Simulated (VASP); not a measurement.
# Ti2Rh in VASP: a series of runs

Aim: see how the results for Ti2Rh move with the level of theory and the settings. Levels: PBEsol, LDA. Tasks: single point.

All numbers are computed with VASP 6.6.1; they aren't measurements. Logs are shortened: lines on timing, memory, paths and dates and some standing lists are left out, and cuts for length are marked.

### Step 1. The cell of the first run

It takes space group Cm (No. 8, monoclinic). Conventional cell: a = 10.279 Å, b = 3.052 Å, c = 3.052 Å, α = 90.00°, β = 107.27°, γ = 90.00°. Ti (site symmetry m) has 5 Rh at 2.65 to 3.32 Å and 9 Ti at 2.75 to 3.17 Å within 3.5 Å. Ti (site symmetry m) has 5 Rh at 2.68 to 3.32 Å and 9 Ti at 2.75 to 3.17 Å within 3.5 Å. Rh (site symmetry m) has 10 Ti at 2.65 to 3.32 Å and 4 Rh at 3.05 Å within 3.5 Å.

### Step 2. Single point, PBEsol (one atom moved)

The input, INCAR:

```
SYSTEM = Ti2Rh
ALGO = Normal
EDIFF = 1E-6
ENCUT = 520
GGA = PS
ISIF = 2
ISMEAR = 0
LASPH = .True.
LCHARG = .True.
LELF = .True.
LREAL = .False.
LVHAR = .True.
LWAVE = .False.
NBANDS = 26
NELM = 100
PREC = Accurate
SIGMA = 0.1
```

The input, KPOINTS:

```
k-points
0
Gamma
  16 16 16
  0 0 0
```

The input, POSCAR:

```
Ti2Rh
1.0
   -1.5259950900      1.5259950900      4.9079679000
    1.5259950900     -1.5259950900      4.9079679000
    1.5259950900      1.5259950900     -4.9079679000
Ti Rh
2 1
Direct
    0.6615789400      0.6763234173      0.0147444773
    0.3384210600      0.3384210600      0.0000000000
    0.0000000000      0.0000000000      0.0000000000
```

Potentials or basis: VASP PAW PBE potentials, release 64 (Ti_sv, Rh_pv).

On the command line:

```console
cat potpaw_PBE.64/Ti_sv/POTCAR potpaw_PBE.64/Rh_pv/POTCAR > POTCAR
mpirun -np 1 vasp_std > vasp.out
```

OUTCAR:

```text
SYSTEM = Ti2Rh
   EDIFF = 1E-6
   ENCUT = 520
   GGA = PS
   ISIF = 2
   ISMEAR = 0
   LASPH = .True.
   LREAL = .False.
   NELM = 100
   PREC = Accurate

 ion  position               nearest neighbor table
   1  0.662  0.676  0.015-   3 2.65   3 2.65   3 2.70   3 2.70   2 2.75   2 2.75   2 2.79   2 2.79

   2  0.338  0.338  0.000-   3 2.68   3 2.68   3 2.68   3 2.68   1 2.75   1 2.75   1 2.79   1 2.79

   3  0.000  0.000  0.000-   1 2.65   1 2.65   2 2.68   2 2.68   2 2.68   2 2.68   1 2.70   1 2.70

  LATTYP: Found a body centered tetragonal cell.
 ALAT       =     3.0519901800
 C/A-ratio  =     3.2162409513

  Lattice vectors:

 A1 = (  -1.5259950900,   1.5259950900,   4.9079679000)
 A2 = (   1.5259950900,  -1.5259950900,   4.9079679000)
 A3 = (   1.5259950900,   1.5259950900,  -4.9079679000)

Analysis of symmetry for initial positions (statically):
=====================================================================
 Subroutine PRICEL returns:
 Original cell was already a primitive cell.

 Routine SETGRP: Setting up the symmetry group for a
 body centered tetragonal supercell.

 Subroutine GETGRP returns: Found  2 space group operations
 (whereof  2 operations were pure point group operations)
 out of a pool of 16 trial point group operations.

The static configuration has the point symmetry C_1h.

Analysis of symmetry for dynamics (positions and initial velocities):
=====================================================================
 Subroutine PRICEL returns:
 Original cell was already a primitive cell.

 Routine SETGRP: Setting up the symmetry group for a
 body centered tetragonal supercell.

 Subroutine GETGRP returns: Found  2 space group operations
 (whereof  2 operations were pure point group operations)
 out of a pool of 16 trial point group operations.

The dynamic configuration has the point symmetry C_1h.

 Subroutine INISYM returns: Found  2 space group operations
 (whereof  2 operations are pure point group operations),
 and found     1 'primitive' translations

----------------------------------------------------------------------------------------

                                     Primitive cell

  volume of cell :      45.7160

[... 83 lines left out ...]
   ICHARG =      2    charge: 1-file 2-atom 10-const
   ISPIN  =      1    spin polarized calculation?
   LNONCOLLINEAR =      F non collinear calculations
   LSORBIT =      F    spin-orbit coupling
   LASPH  =      T    aspherical Exc in radial PAW
   ENCUT  =  520.0 eV  38.22 Ry    6.18 a.u.   9.97  9.97  9.97*2*pi/ulx,y,z
   NELM   =    100;   NELMIN=  2; NELMDL= -5     # of ELM steps
   EDIFF  = 0.1E-05   stopping-criterion for ELM
   LREAL  =      F    real-space projection
   EDIFFG = 0.1E-04   stopping-criterion for IOM
   NSW    =      0    number of steps for IOM
   IBRION =     -1    ionic relax: 0-MD 1-quasi-New 2-CG
   NFREE  =      0    steps in history (QN), initial steepest desc. (CG)
   ISIF   =      2    stress and relaxation
   ISYM   =      2    0-nonsym 1-usesym 2-fastsym
   POTIM  = 0.5000    time-step for ionic-motion
   TEBEG  =    0.0;   TEEND  =   0.0 temperature during run
   PSTRESS=    0.0 pullay stress
   NELECT =      39.0000    total number of electrons
   NUPDOWN=      -1.0000    fix difference up-down
   EMIN   =  10.00;   EMAX   =-10.00  energy-range for DOS
   EFERMI =   0.00;   METHOD = LEGACY
   ISMEAR =     0;   SIGMA  =   0.10  broadening in eV -4-tet -1-fermi 0-gaus
   EFERMI_NEDOS =   21; number of points for ismear=-14 and -15
   IALGO  =     38    algorithm
   IMIX   =      4    mixing-type and parameters
     AMIX     =   0.40;   BMIX     =  1.00
     AMIX_MAG =   1.60;   BMIX_MAG =  1.00
  volume/ion in A,a.u.               =      15.24       102.84
  Fermi-wavevector in a.u.,A,eV,Ry     =   1.552650  2.934084 32.799885  2.410724
  Thomas-Fermi vector in A             =   2.656995
   LORBIT       =      0    0 simple, 1 ext, 2 COOP (PROOUT), +10 PAW based schemes
   GGA     = PS    functional components
   LHFCALC =     F    Hartree Fock is set to
   AEXX    =    0.0000 exact exchange contribution
   IVDW    =     0    specifies the selected vdW correction
   LEPSILON=     F    determine dielectric tensor
   LRPA    =     F    only Hartree local field effects (RPA)
 non-spin polarized calculation
 Gauss-broadening in eV      SIGMA  =   0.10
  energy-cutoff  :      520.00
  volume of cell :       45.72
 maximum number of plane-waves:      1256
   NGX = 19   NGY = 19   NGZ = 19

 number of electron      39.0000001 magnetization

 Free energy of the ion-electron system (eV)
  ---------------------------------------------------
  ext. energy  EPLUGINS =         0.00000000
  ---------------------------------------------------
  free energy    TOTEN  =       -26.69799907 eV

  energy without entropy =      -26.69148013  energy(sigma->0) =      -26.69473960

 E-fermi :   9.8834     XC(G=0): -12.7100

 val. band max:        9.8818445224   @ k =   0.4375   0.0000  -0.3125
 cond. band min:       9.8835419214   @ k =   0.1250   0.4375   0.3750
 fundamental gap:      0.0016973990
 Fermi energy:         9.8834433466

 k-point     1 :       0.0000    0.0000    0.0000
  band No.  band energies     occupation
      1     -46.6756      2.00000
      2     -46.5267      2.00000
      3     -36.8616      2.00000
      4     -36.7331      2.00000
      5     -36.7319      2.00000
      6     -23.1925      2.00000
[... 685 lines left out ...]
     25      11.5581      0.00000
     26      12.8590      0.00000

 [... further k-points ...]

------------------------ aborting loop because EDIFF is reached ----------------------------------------

  FORCE on cell =-STRESS in cart. coord.  units (eV):
  Direction    XX          YY          ZZ          XY          YZ          ZX
  --------------------------------------------------------------------------------------
  -------------------------------------------------------------------------------------
  Total       -1.1844519     -1.1769637     -1.3383686      0.0000000      0.0000000      0.1554112
  in kB      -41.5106969    -41.2482633    -46.9049151      0.0000000      0.0000000      5.4465915
  external PRESSURE =     -43.2212918 kB  Pullay stress =       0.0000000 kB

 VOLUME and BASIS-vectors are now :
 -----------------------------------------------------------------------------
  energy-cutoff  :      520.00
  volume of cell :       45.72
      direct lattice vectors                 reciprocal lattice vectors
    -1.525995090  1.525995090  4.907967900     0.000000000  0.327655052  0.101875157
     1.525995090 -1.525995090  4.907967900     0.327655052  0.000000000  0.101875157
     1.525995090  1.525995090 -4.907967900     0.327655052  0.327655052  0.000000000

 POSITION                                       TOTAL-FORCE (eV/Angst)
 -----------------------------------------------------------------------------------
      0.04500     -0.00000      6.49402        -0.316727     -0.000000     -0.000464
      0.00000      0.00000      3.32192         0.201367      0.000000      0.004472
      0.00000      0.00000      0.00000         0.115359     -0.000000     -0.004008
 -----------------------------------------------------------------------------------
    total drift:                               -0.000018      0.000000     -0.000384

  FREE ENERGIE OF THE ION-ELECTRON SYSTEM (eV)
  ---------------------------------------------------
  free  energy   TOTEN  =       -26.6979990726 eV

  energy  without entropy=      -26.6914801282  energy(sigma->0) =      -26.69473960
```

OSZICAR:

```text
N       E                     dE             d eps       ncg     rms          rms(c)
DAV:   1     0.489980481019E+03    0.48998E+03   -0.20901E+04 57544   0.183E+03
DAV:   2     0.168119456296E+02   -0.47317E+03   -0.46473E+03 58102   0.552E+02
DAV:   3    -0.265083594240E+02   -0.43320E+02   -0.42334E+02 96134   0.147E+02
DAV:   4    -0.296617518807E+02   -0.31534E+01   -0.31404E+01 73552   0.348E+01
DAV:   5    -0.298028276789E+02   -0.14108E+00   -0.14103E+00 83902   0.610E+00    0.161E+01
DAV:   6    -0.267887549912E+02    0.30141E+01   -0.10466E+01 67536   0.298E+01    0.442E+00
DAV:   7    -0.267966181350E+02   -0.78631E-02   -0.21730E+00 70868   0.954E+00    0.307E+00
DAV:   8    -0.266961378879E+02    0.10048E+00   -0.86437E-01 75772   0.615E+00    0.205E+00
DAV:   9    -0.267033768788E+02   -0.72390E-02   -0.22878E-01 71120   0.478E+00    0.548E-01
DAV:  10    -0.266978092714E+02    0.55676E-02   -0.31226E-02 71854   0.170E+00    0.116E-01
DAV:  11    -0.266980018233E+02   -0.19255E-03   -0.17993E-03 74120   0.373E-01    0.112E-01
DAV:  12    -0.266980166925E+02   -0.14869E-04   -0.29475E-04 77614   0.194E-01    0.906E-02
DAV:  13    -0.266980070119E+02    0.96806E-05   -0.30873E-04 68712   0.153E-01    0.157E-02
DAV:  14    -0.266979993019E+02    0.77100E-05   -0.23326E-05 82022   0.362E-02    0.485E-03
DAV:  15    -0.266979990726E+02    0.22933E-06   -0.12673E-06 36686   0.126E-02
   1 F= -.26697999E+02 E0= -.26694740E+02  d E =-.651894E-02
```

Wall time 42 min (1 thread of Intel Xeon Platinum 8259CL at 2.50GHz (Skylake/Cascade Lake), shared host); peak memory 1.2 GiB.

Results:

- Free energy: -26.6980 eV
- Pressure: -4.3 GPa
- Largest force: 0.317 eV/Å
- Band gap on the k mesh: zero (an odd number of electrons rules out a gap without spin polarisation)

Forces on the atoms (eV/Å):
```
Ti  -0.317  0.000  0.000
Ti   0.201  0.000  0.004
Rh   0.115  0.000 -0.004
```

Levels at points of the mesh, in eV from the Fermi level:
```
           k point  band 16  band 17  band 18  band 19  band 20  band 21  band 22  band 23
(0.00, 0.00, 0.00)    -2.26    -2.26    -1.75    -1.51     1.39     1.43     1.59     1.65
(0.50, 0.00, 0.00)    -2.80    -2.57    -0.50    -0.35     0.53     0.59     0.94     1.23
(0.00, 0.50, 0.00)    -2.79    -2.58    -0.58    -0.32     0.54     0.56     0.86     1.29
(0.50, 0.00, 0.50)    -2.82    -2.57    -0.42    -0.37     0.52     0.61     1.00     1.20
(0.50, 0.50, 0.00)    -1.79    -1.40    -0.56    -0.53    -0.43     0.21     1.53     2.50
(0.50, 0.50, 0.50)    -2.33    -2.33    -1.69    -0.49     0.58     0.72     0.76     1.10
```

Caveat: the cell differs from its parent crystal (one atom moved); the cell stands under tension; the PAW data sets were made with another functional, which shifts forces and pressure a little.

### Step 3. Single point, LDA (strained)

The input, INCAR:

```
SYSTEM = Ti2Rh
PREC = Accurate ; ENCUT = 520
EDIFF = 1E-6 ; ISMEAR = 0
SIGMA = 0.1 ; LREAL = .False.
LASPH = .True. ; NELM = 100
ALGO = Normal ; ISIF = 2
LWAVE = .False. ; LCHARG = .False.
GGA = CA ; NBANDS = 26
```

The input, KPOINTS:

```
Automatic mesh
0
Gamma
  20 20 20
  0 0 0
```

The input, POSCAR:

```
Ti2Rh
1.0
   -1.5481677987      1.5481677987      4.9792806736
    1.5481677987     -1.5481677987      4.9792806736
    1.5481677987      1.5481677987     -4.9792806736
Ti Rh
2 1
Direct
    0.6615789400      0.6615789400      0.0000000000
    0.3384210600      0.3384210600      0.0000000000
    0.0000000000      0.0000000000      0.0000000000
```

Potentials or basis: VASP PAW LDA potentials, release 64 (Ti_sv, Rh_pv).

On the command line:

```console
cat potpaw_LDA.64/Ti_sv/POTCAR potpaw_LDA.64/Rh_pv/POTCAR > POTCAR
mpirun -np 1 vasp_std > vasp.out
```

It took 27 min on 1 thread of Intel Xeon Platinum 8259CL at 2.50GHz (Skylake/Cascade Lake), shared host; peak memory 0.77 GiB.

Results (log left out):

```
Free energy            : -27.5139 eV
Pressure               : -15.2 GPa
Largest force          : 0.153 eV/Å
Band gap on the k mesh : zero (an odd number of electrons rules out a gap without spin polarisation)
```

Forces in eV/Å, atoms in the order of the input:
```
Ti   0.000  0.000 -0.153
Ti   0.000  0.000  0.153
Rh   0.000  0.000  0.000
```

Stress tensor (GPa, compression positive):
```
-15.10   0.00   0.00
  0.00 -15.10   0.00
  0.00   0.00 -15.31
```

Levels at points of the mesh, in eV from the Fermi level:
| k point | band 15 | band 16 | band 17 | band 18 | band 19 | band 20 | band 21 | band 22 | band 23 | band 24 |
| --- | --- | --- | --- | --- | --- | --- | --- | --- | --- | --- |
| (0.00, 0.00, 0.00) | -2.36 | -2.14 | -2.14 | -1.66 | -1.40 | 1.35 | 1.35 | 1.45 | 1.54 | 1.98 |
| (0.50, 0.00, 0.00) | -2.80 | -2.69 | -2.43 | -0.44 | -0.33 | 0.50 | 0.52 | 0.92 | 1.18 | 1.48 |
| (0.50, 0.50, 0.00) | -3.44 | -1.69 | -1.32 | -0.54 | -0.52 | -0.39 | 0.17 | 1.50 | 2.33 | 2.90 |
| (0.50, 0.50, 0.50) | -4.10 | -2.20 | -2.20 | -1.60 | -0.44 | 0.60 | 0.68 | 0.68 | 1.02 | 1.74 |

Caveat: the cell differs from its parent crystal (strained); the cell stands under tension.
